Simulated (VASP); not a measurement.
# MoPt in VASP: relaxation of the atoms with PBE+D3(BJ)

Aim: the relaxation of the atoms of MoPt with PBE+D3(BJ).

Everything below comes from runs of VASP 6.6.1. Logs are shortened: lines on timing, memory, paths and dates and some standing lists are left out, and cuts for length are marked.

**1. The undisturbed crystal**

The cell holds a slab with vacuum, 10 atoms: a = 2.734 Å, b = 4.958 Å, c = 23.953 Å, α = 90.00°, β = 90.00°, γ = 90.00°.

**2. Relaxation of the atoms, PBE+D3(BJ) (the (1 0 0) slab of MoPt, cut from the database cell, not relaxed)**

INCAR reads:

```
PREC     = Accurate       # precision mode
ENCUT    = 520            # plane-wave cutoff, eV
EDIFF    = 1E-7           # SCF threshold, eV
ISMEAR   = 0              # smearing method
SIGMA    = 0.05           # smearing width, eV
LREAL    = F              # projectors in reciprocal space
LASPH    = T              # aspherical terms in the spheres
NELM     = 60             # most SCF steps
ALGO     = Normal         # electronic algorithm
ISIF     = 2              # what is computed and relaxed
LWAVE    = F              # write WAVECAR
LCHARG   = F              # write CHGCAR
LDIPOL   = T            
IDIPOL   = 3            
DIPOL    = 0.5 0.5 0.500
GGA      = PE             # functional
IVDW     = 12             # dispersion correction
IBRION   = 2              # ionic algorithm
NSW      = 60             # ionic steps
EDIFFG   = -0.01          # ionic threshold
```

KPOINTS reads:

```
Automatic mesh
0
Gamma
  7 5 1
```

POSCAR reads:

```
MoPt
1.0
    2.7337349800      0.0000000000      0.0000000000
    0.0000000000      4.9584025000      0.0000000000
    0.0000000000      0.0000000000     23.9532298600
Mo Pt
5 5
Selective dynamics
Direct
    0.0000000000      0.8382496300      0.3131101753  F F F
    0.0000000000      0.1617503700      0.4065550876  F F F
    0.0000000000      0.8382496300      0.5000000000  T T T
    0.0000000000      0.1617503700      0.5934449124  T T T
    0.0000000000      0.8382496300      0.6868898247  T T T
    0.5000000000      0.3372710500      0.3131101753  F F F
    0.5000000000      0.6627289500      0.4065550876  F F F
    0.5000000000      0.3372710500      0.5000000000  T T T
    0.5000000000      0.6627289500      0.5934449124  T T T
    0.5000000000      0.3372710500      0.6868898247  T T T
```

Potentials or basis: VASP PAW PBE potentials, release 64 (Mo_sv, Pt).

Run with:

```bash
> cat potpaw_PBE.64/Mo_sv/POTCAR potpaw_PBE.64/Pt/POTCAR > POTCAR
> mpirun -np 1 vasp_std > vasp.out
```

OUTCAR:

```text
PREC = Accurate
   ENCUT = 520
   EDIFF = 1E-7
   ISMEAR = 0
   LREAL = F
   LASPH = T
   NELM = 60
   ISIF = 2
   GGA = PE
   IVDW = 12
   IBRION = 2
   NSW = 60
   EDIFFG = -0.01
 IVDW          = 12

 ion  position               nearest neighbor table
   1  0.000  0.838  0.313-   2 2.75   7 2.76   7 2.76   6 2.83   6 2.83   6 2.84   6 2.84
   2  0.000  0.162  0.407-   1 2.75   3 2.75   6 2.76   6 2.76   8 2.76   8 2.76   7 2.83   7 2.83
                             7 2.84   7 2.84
   3  0.000  0.838  0.500-   2 2.75   4 2.75   7 2.76   9 2.76   7 2.76   9 2.76   8 2.83   8 2.83
                             8 2.84   8 2.84
   4  0.000  0.162  0.593-   5 2.75   3 2.75  10 2.76  10 2.76   8 2.76   8 2.76   9 2.83   9 2.83
                             9 2.84   9 2.84
   5  0.000  0.838  0.687-   4 2.75   9 2.76   9 2.76  10 2.83  10 2.83  10 2.84  10 2.84
   6  0.500  0.337  0.313-   7 2.76   2 2.76   2 2.76   1 2.83   1 2.83   1 2.84   1 2.84
   7  0.500  0.663  0.407-   6 2.76   8 2.76   1 2.76   1 2.76   3 2.76   3 2.76   2 2.83   2 2.83
                             2 2.84   2 2.84
   8  0.500  0.337  0.500-   7 2.76   9 2.76   2 2.76   4 2.76   2 2.76   4 2.76   3 2.83   3 2.83
                             3 2.84   3 2.84
   9  0.500  0.663  0.593-  10 2.76   8 2.76   5 2.76   5 2.76   3 2.76   3 2.76   4 2.83   4 2.83
                             4 2.84   4 2.84
  10  0.500  0.337  0.687-   9 2.76   4 2.76   4 2.76   5 2.83   5 2.83   5 2.84   5 2.84

  LATTYP: Found a simple orthorhombic cell.
 ALAT       =     2.7337349800
 B/A-ratio  =     1.8137831707
 C/A-ratio  =     8.7620892425

  Lattice vectors:

 A1 = (   2.7337349800,   0.0000000000,   0.0000000000)
 A2 = (   0.0000000000,   4.9584025000,   0.0000000000)
 A3 = (   0.0000000000,   0.0000000000,  23.9532298600)

Analysis of symmetry for initial positions (statically):
=====================================================================
 Subroutine PRICEL returns:
 Original cell was already a primitive cell.

 Routine SETGRP: Setting up the symmetry group for a
 simple orthorhombic supercell.

 Subroutine GETGRP returns: Found  4 space group operations
 (whereof  4 operations were pure point group operations)
 out of a pool of  8 trial point group operations.

The static configuration has the point symmetry C_2v.

Analysis of symmetry for dynamics (positions and initial velocities):
=====================================================================
 Subroutine PRICEL returns:
 Original cell was already a primitive cell.

 Routine SETGRP: Setting up the symmetry group for a
 simple orthorhombic supercell.

 Subroutine GETGRP returns: Found  4 space group operations
 (whereof  4 operations were pure point group operations)
 out of a pool of  8 trial point group operations.

The dynamic configuration has the point symmetry C_2v.

Analysis of constrained symmetry for selective dynamics:
=====================================================================
 Subroutine PRICEL returns:
 Original cell was already a primitive cell.

 Routine SETGRP: Setting up the symmetry group for a
 simple orthorhombic supercell.

 Subroutine GETGRP returns: Found  2 space group operations
 (whereof  2 operations were pure point group operations)
 out of a pool of  8 trial point group operations.

The constrained configuration has the point symmetry C_1h.

 Subroutine INISYM returns: Found  2 space group operations
 (whereof  2 operations are pure point group operations),
 and found     1 'primitive' translations

----------------------------------------------------------------------------------------

                                     Primitive cell

  volume of cell :     324.6850

  direct lattice vectors                    reciprocal lattice vectors
     2.733734980  0.000000000  0.000000000     0.365799906  0.000000000  0.000000000
     0.000000000  4.958402500  0.000000000     0.000000000  0.201677859  0.000000000
     0.000000000  0.000000000 23.953229860     0.000000000  0.000000000  0.041748023

  length of vectors
     2.733734980  4.958402500 23.953229860     0.365799906  0.201677859  0.041748023

  position of ions in fractional coordinates (direct lattice)
     0.000000000  0.838249630  0.313110175
[... 66 lines left out ...]
   dimension x,y,z NGX =    20 NGY =   40 NGZ =  180
   dimension x,y,z NGXF=    40 NGYF=   80 NGZF=  360
   ions per type =               5   5
   NGX,Y,Z   is equivalent  to a cutoff of  12.16, 13.41, 12.49 a.u.
   NGXF,Y,Z  is equivalent  to a cutoff of  24.33, 26.82, 24.99 a.u.
 SYSTEM =  unknown system
   PREC   = accura    normal or accurate (medium, high low for compatibility)
   ISTART =      0    job   : 0-new  1-cont  2-samecut
   ICHARG =      2    charge: 1-file 2-atom 10-const
   ISPIN  =      1    spin polarized calculation?
   LNONCOLLINEAR =      F non collinear calculations
   LSORBIT =      F    spin-orbit coupling
   LASPH  =      T    aspherical Exc in radial PAW
   ENCUT  =  520.0 eV  38.22 Ry    6.18 a.u.   5.08  9.22 44.54*2*pi/ulx,y,z
   NELM   =     60;   NELMIN=  2; NELMDL= -5     # of ELM steps
   EDIFF  = 0.1E-06   stopping-criterion for ELM
   LREAL  =      F    real-space projection
   EDIFFG = -.1E-01   stopping-criterion for IOM
   NSW    =     60    number of steps for IOM
   IBRION =      2    ionic relax: 0-MD 1-quasi-New 2-CG
   NFREE  =      1    steps in history (QN), initial steepest desc. (CG)
   ISIF   =      2    stress and relaxation
   ISYM   =      2    0-nonsym 1-usesym 2-fastsym
   POTIM  = 0.5000    time-step for ionic-motion
   TEBEG  =    0.0;   TEEND  =   0.0 temperature during run
   PSTRESS=    0.0 pullay stress
   NELECT =     120.0000    total number of electrons
   NUPDOWN=      -1.0000    fix difference up-down
   EMIN   =  10.00;   EMAX   =-10.00  energy-range for DOS
   EFERMI =   0.00;   METHOD = LEGACY
   ISMEAR =     0;   SIGMA  =   0.05  broadening in eV -4-tet -1-fermi 0-gaus
   EFERMI_NEDOS =   21; number of points for ismear=-14 and -15
   IALGO  =     38    algorithm
   IMIX   =      4    mixing-type and parameters
     AMIX     =   0.40;   BMIX     =  1.00
     AMIX_MAG =   1.60;   BMIX_MAG =  1.00
  volume/ion in A,a.u.               =      32.47       219.11
  Fermi-wavevector in a.u.,A,eV,Ry     =   1.174847  2.220138 18.779638  1.380264
  Thomas-Fermi vector in A             =   2.311237
   LORBIT       =      0    0 simple, 1 ext, 2 COOP (PROOUT), +10 PAW based schemes
   GGA     = PE    functional components
   LHFCALC =     F    Hartree Fock is set to
   AEXX    =    0.0000 exact exchange contribution
   IVDW    =    12    specifies the selected vdW correction
   LEPSILON=     F    determine dielectric tensor
   LRPA    =     F    only Hartree local field effects (RPA)
 conjugate gradient relaxation of ions
 non-spin polarized calculation
 Gauss-broadening in eV      SIGMA  =   0.05
  energy-cutoff  :      520.00
  volume of cell :      324.69
 maximum number of plane-waves:      8800
   NGX = 11   NGY = 19   NGZ = 89

--------------------------------------- Ionic step        1  -------------------------------------------

 number of electron     119.9999989 magnetization

 Free energy of the ion-electron system (eV)
  ---------------------------------------------------
  ext. energy  EPLUGINS =         0.00000000
  ---------------------------------------------------
  free energy    TOTEN  =       -84.48929350 eV

  energy without entropy =      -84.47640865  energy(sigma->0) =      -84.48285107

------------------------ aborting loop because EDIFF is reached ----------------------------------------

 Edisp (eV)   -5.95196

 E8    (eV) :    -2.8449
[... 129 lines left out ...]
  FREE ENERGIE OF THE ION-ELECTRON SYSTEM (eV)
  ---------------------------------------------------
  free  energy   TOTEN  =       -90.5178788117 eV

  energy  without entropy=      -90.5040792541  energy(sigma->0) =      -90.51097903

 dipolmoment           0.000000      0.000000     -0.000877 electrons x Angstroem

[... ionic steps 4 to 11 ...]

--------------------------------------- Ionic step       12  -------------------------------------------

 number of electron     119.9999985 magnetization

------------------------ aborting loop because EDIFF is reached ----------------------------------------
[... 45 lines left out ...]
 number of electron     119.9999985 magnetization

------------------------ aborting loop because EDIFF is reached ----------------------------------------

 vacuum level on the upper side and lower side of the slab       (xc-potential included)         0.010        -0.043

 Edisp (eV)   -5.98939

 E8    (eV) :    -2.8640

  FORCE on cell =-STRESS in cart. coord.  units (eV):
  Direction    XX          YY          ZZ          XY          YZ          ZX
  --------------------------------------------------------------------------------------
  -------------------------------------------------------------------------------------
  Total      -5.79914   -12.52913    -2.68071     0.00000     0.08934     0.00000
  in kB     -28.61620   -61.82573   -13.22812     0.00000     0.44087     0.00000
  external pressure =      -34.56 kB  Pullay stress =        0.00 kB
[... 31 lines left out ...]
--------------------------------------- Ionic step       14  -------------------------------------------

 number of electron     119.9999985 magnetization

 dipolmoment           0.000000      0.000000      0.003468 electrons x Angstroem

 Free energy of the ion-electron system (eV)
  ---------------------------------------------------
  ext. energy  EPLUGINS =         0.00000000
  ---------------------------------------------------
  free energy    TOTEN  =       -84.54371092 eV

  energy without entropy =      -84.53066808  energy(sigma->0) =      -84.53718950

 E-fermi :   3.1150     XC(G=0):  -7.1258

 val. band max:        3.1094236487   @ k =   0.4286   0.0000   0.0000
 cond. band min:       3.1176182892   @ k =   0.0000   0.0000   0.0000
 fundamental gap:      0.0081946405
 Fermi energy:         3.1150491662

 k-point     1 :       0.0000    0.0000    0.0000
  band No.  band energies     occupation
      1     -58.1576      2.00000
      2     -58.1280      2.00000
      3     -58.0821      2.00000
      4     -58.0287      2.00000
      5     -58.0025      2.00000
      6     -32.4697      2.00000
[... 889 lines left out ...]
     71       5.8006      0.00000
     72       5.9141      0.00000

------------------------ aborting loop because EDIFF is reached ----------------------------------------

 vacuum level on the upper side and lower side of the slab       (xc-potential included)        -0.038        -0.100

 Edisp (eV)   -5.98995

 E8    (eV) :    -2.8642

  FORCE on cell =-STRESS in cart. coord.  units (eV):
  Direction    XX          YY          ZZ          XY          YZ          ZX
  --------------------------------------------------------------------------------------
  -------------------------------------------------------------------------------------
  Total      -5.79323   -12.52419    -2.64630     0.00000     0.07051     0.00000
  in kB     -28.58703   -61.80134   -13.05831     0.00000     0.34793     0.00000
  external pressure =      -34.48 kB  Pullay stress =        0.00 kB
[... 25 lines left out ...]
  FREE ENERGIE OF THE ION-ELECTRON SYSTEM (eV)
  ---------------------------------------------------
  free  energy   TOTEN  =       -90.5336577184 eV

  energy  without entropy=      -90.5206148816  energy(sigma->0) =      -90.52713630

 reached required accuracy - stopping structural energy minimisation

 vacuum level on the upper side and lower side of the slab         8.144         8.083
```

Run time: 44 min. Hardware: 1 thread of Intel Xeon 6975P-C (Granite Rapids), shared host; peak memory 0.59 GiB.

What came out:

```
Free energy                : -90.5337 eV
Energy gained by relaxing  : 9.2 meV/atom
Ionic steps                : 14
Band gap on the k mesh     : none (metal or under the smearing width)
Dispersion energy per atom : -0.599 eV
```

Step by step:
```tsv
step	energy change (eV)	largest force (eV/Å)	pressure (GPa)
1	0.0000	1.0141	-4.66
2	-0.0708	1.0258	-4.26
3	-0.0766	1.0308	-4.07
4	-0.0834	1.0392	-4.00
5	-0.0845	1.0441	-3.95
6	-0.0870	1.0359	-3.88
7	-0.0892	1.0184	-3.74
8	-0.0911	1.0145	-3.64
9	-0.0915	1.0115	-3.57
10	-0.0921	1.0111	-3.52
11	-0.0922	1.0109	-3.49
12	-0.0923	1.0074	-3.46
13	-0.0923	1.0068	-3.46
14	-0.0924	1.0062	-3.45
```

Final structure:
```
Mo Pt
1.0
     2.73373    0.00000    0.00000
     0.00000    4.95840    0.00000
     0.00000    0.00000   23.95323
Mo Pt
5 5
Direct
  0.00000 0.83825 0.31311
  0.00000 0.16175 0.40656
  0.00000 0.84324 0.49882
  0.00000 0.16229 0.59350
  0.00000 0.84729 0.68222
  0.50000 0.33727 0.31311
  0.50000 0.66273 0.40656
  0.50000 0.34064 0.49954
  0.50000 0.66488 0.59183
  0.50000 0.32648 0.68432
```

Levels at points of the mesh, in eV from the Fermi level:
```tsv
k point	band 58	band 59	band 60	band 61	band 62	band 63
(0.00, 0.00, 0.00)	-0.88	-0.36	0.00	0.10	0.41	0.66
```

The run has no spin-orbit coupling, so splittings on Pt are missing.
